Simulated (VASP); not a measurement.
Runs of VASP 6.6.1 on Ta2PbSe4. The cell holds a slab with vacuum, 7 atoms: a = 3.440 Å, b = 3.440 Å, c = 27.903 Å, α = 90.00°, β = 90.00°, γ = 120.00°. 

```tsv
task	level	cell	smearing	dipole correction	atoms held fixed (from 0)	gap on the mesh (eV)	largest force (eV/Å)
relaxation of the atoms	PBE	atoms relaxed from: the (0 0 1) slab of TaPbSe2, cut from the database cell, not relaxed	gaussian 0.05 eV	yes	[0, 4, 1]	none	-
single point	PBE	the (0 0 1) slab of TaPbSe2, cut from the database cell, not relaxed	fermi-dirac 0.05 eV	yes	-	none	(a)
relaxation of the atoms	PBE+D3(BJ)	atoms relaxed from: the (0 0 1) slab of TaPbSe2, cut from the database cell, not relaxed	gaussian 0.05 eV	yes	[0, 4, 1]	none	-
optical spectrum	revPBE+D2	the (0 0 1) slab of TaPbSe2, cut from the database cell, not relaxed	tetrahedron	-	-	none	1.47
work function	PBE	the (0 0 1) slab of TaPbSe2, cut from the database cell, not relaxed	gaussian 0.05 eV	yes	-	none	1.66
```

Alike in all rows: potentials or basis VASP PAW PBE potentials, release 64 (Se, Ta_pv, Pb_d); no spin polarisation; k mesh 9 × 9 × 1; cutoff (eV) 520.

Problem. Fill in the values left out.

Solution. (a) 1.65.

Caveats: without dispersion, layers of such crystals drift apart on relaxing, which shifts levels and gaps (some runs); atom-pairwise D2, TS and ULG terms overbind metals (some runs); the PAW data sets were made with another functional, which shifts forces and pressure a little (some runs); tetrahedron occupations give inexact forces and stress in metals (some runs).

A k mesh can miss the band edges, and the runs leave out spin-orbit coupling on Pb, Se, Ta.

A gap of «none» marks a metal or a gap under the smearing width.

Run times: 5 timed runs behind this took 2.2 to 21 min of wall time each (median 2.6 min), on one MPI rank of Intel Xeon 6975P-C (Granite Rapids). Of these: PBE single point, 2.4 min; PBE relaxation, 17 min; PBE+D3(BJ) relaxation, 21 min. Launch command: `mpirun -np 1 vasp_std > vasp.out`. Each time covers all that its run computed. The hosts were shared, so the times are rough.
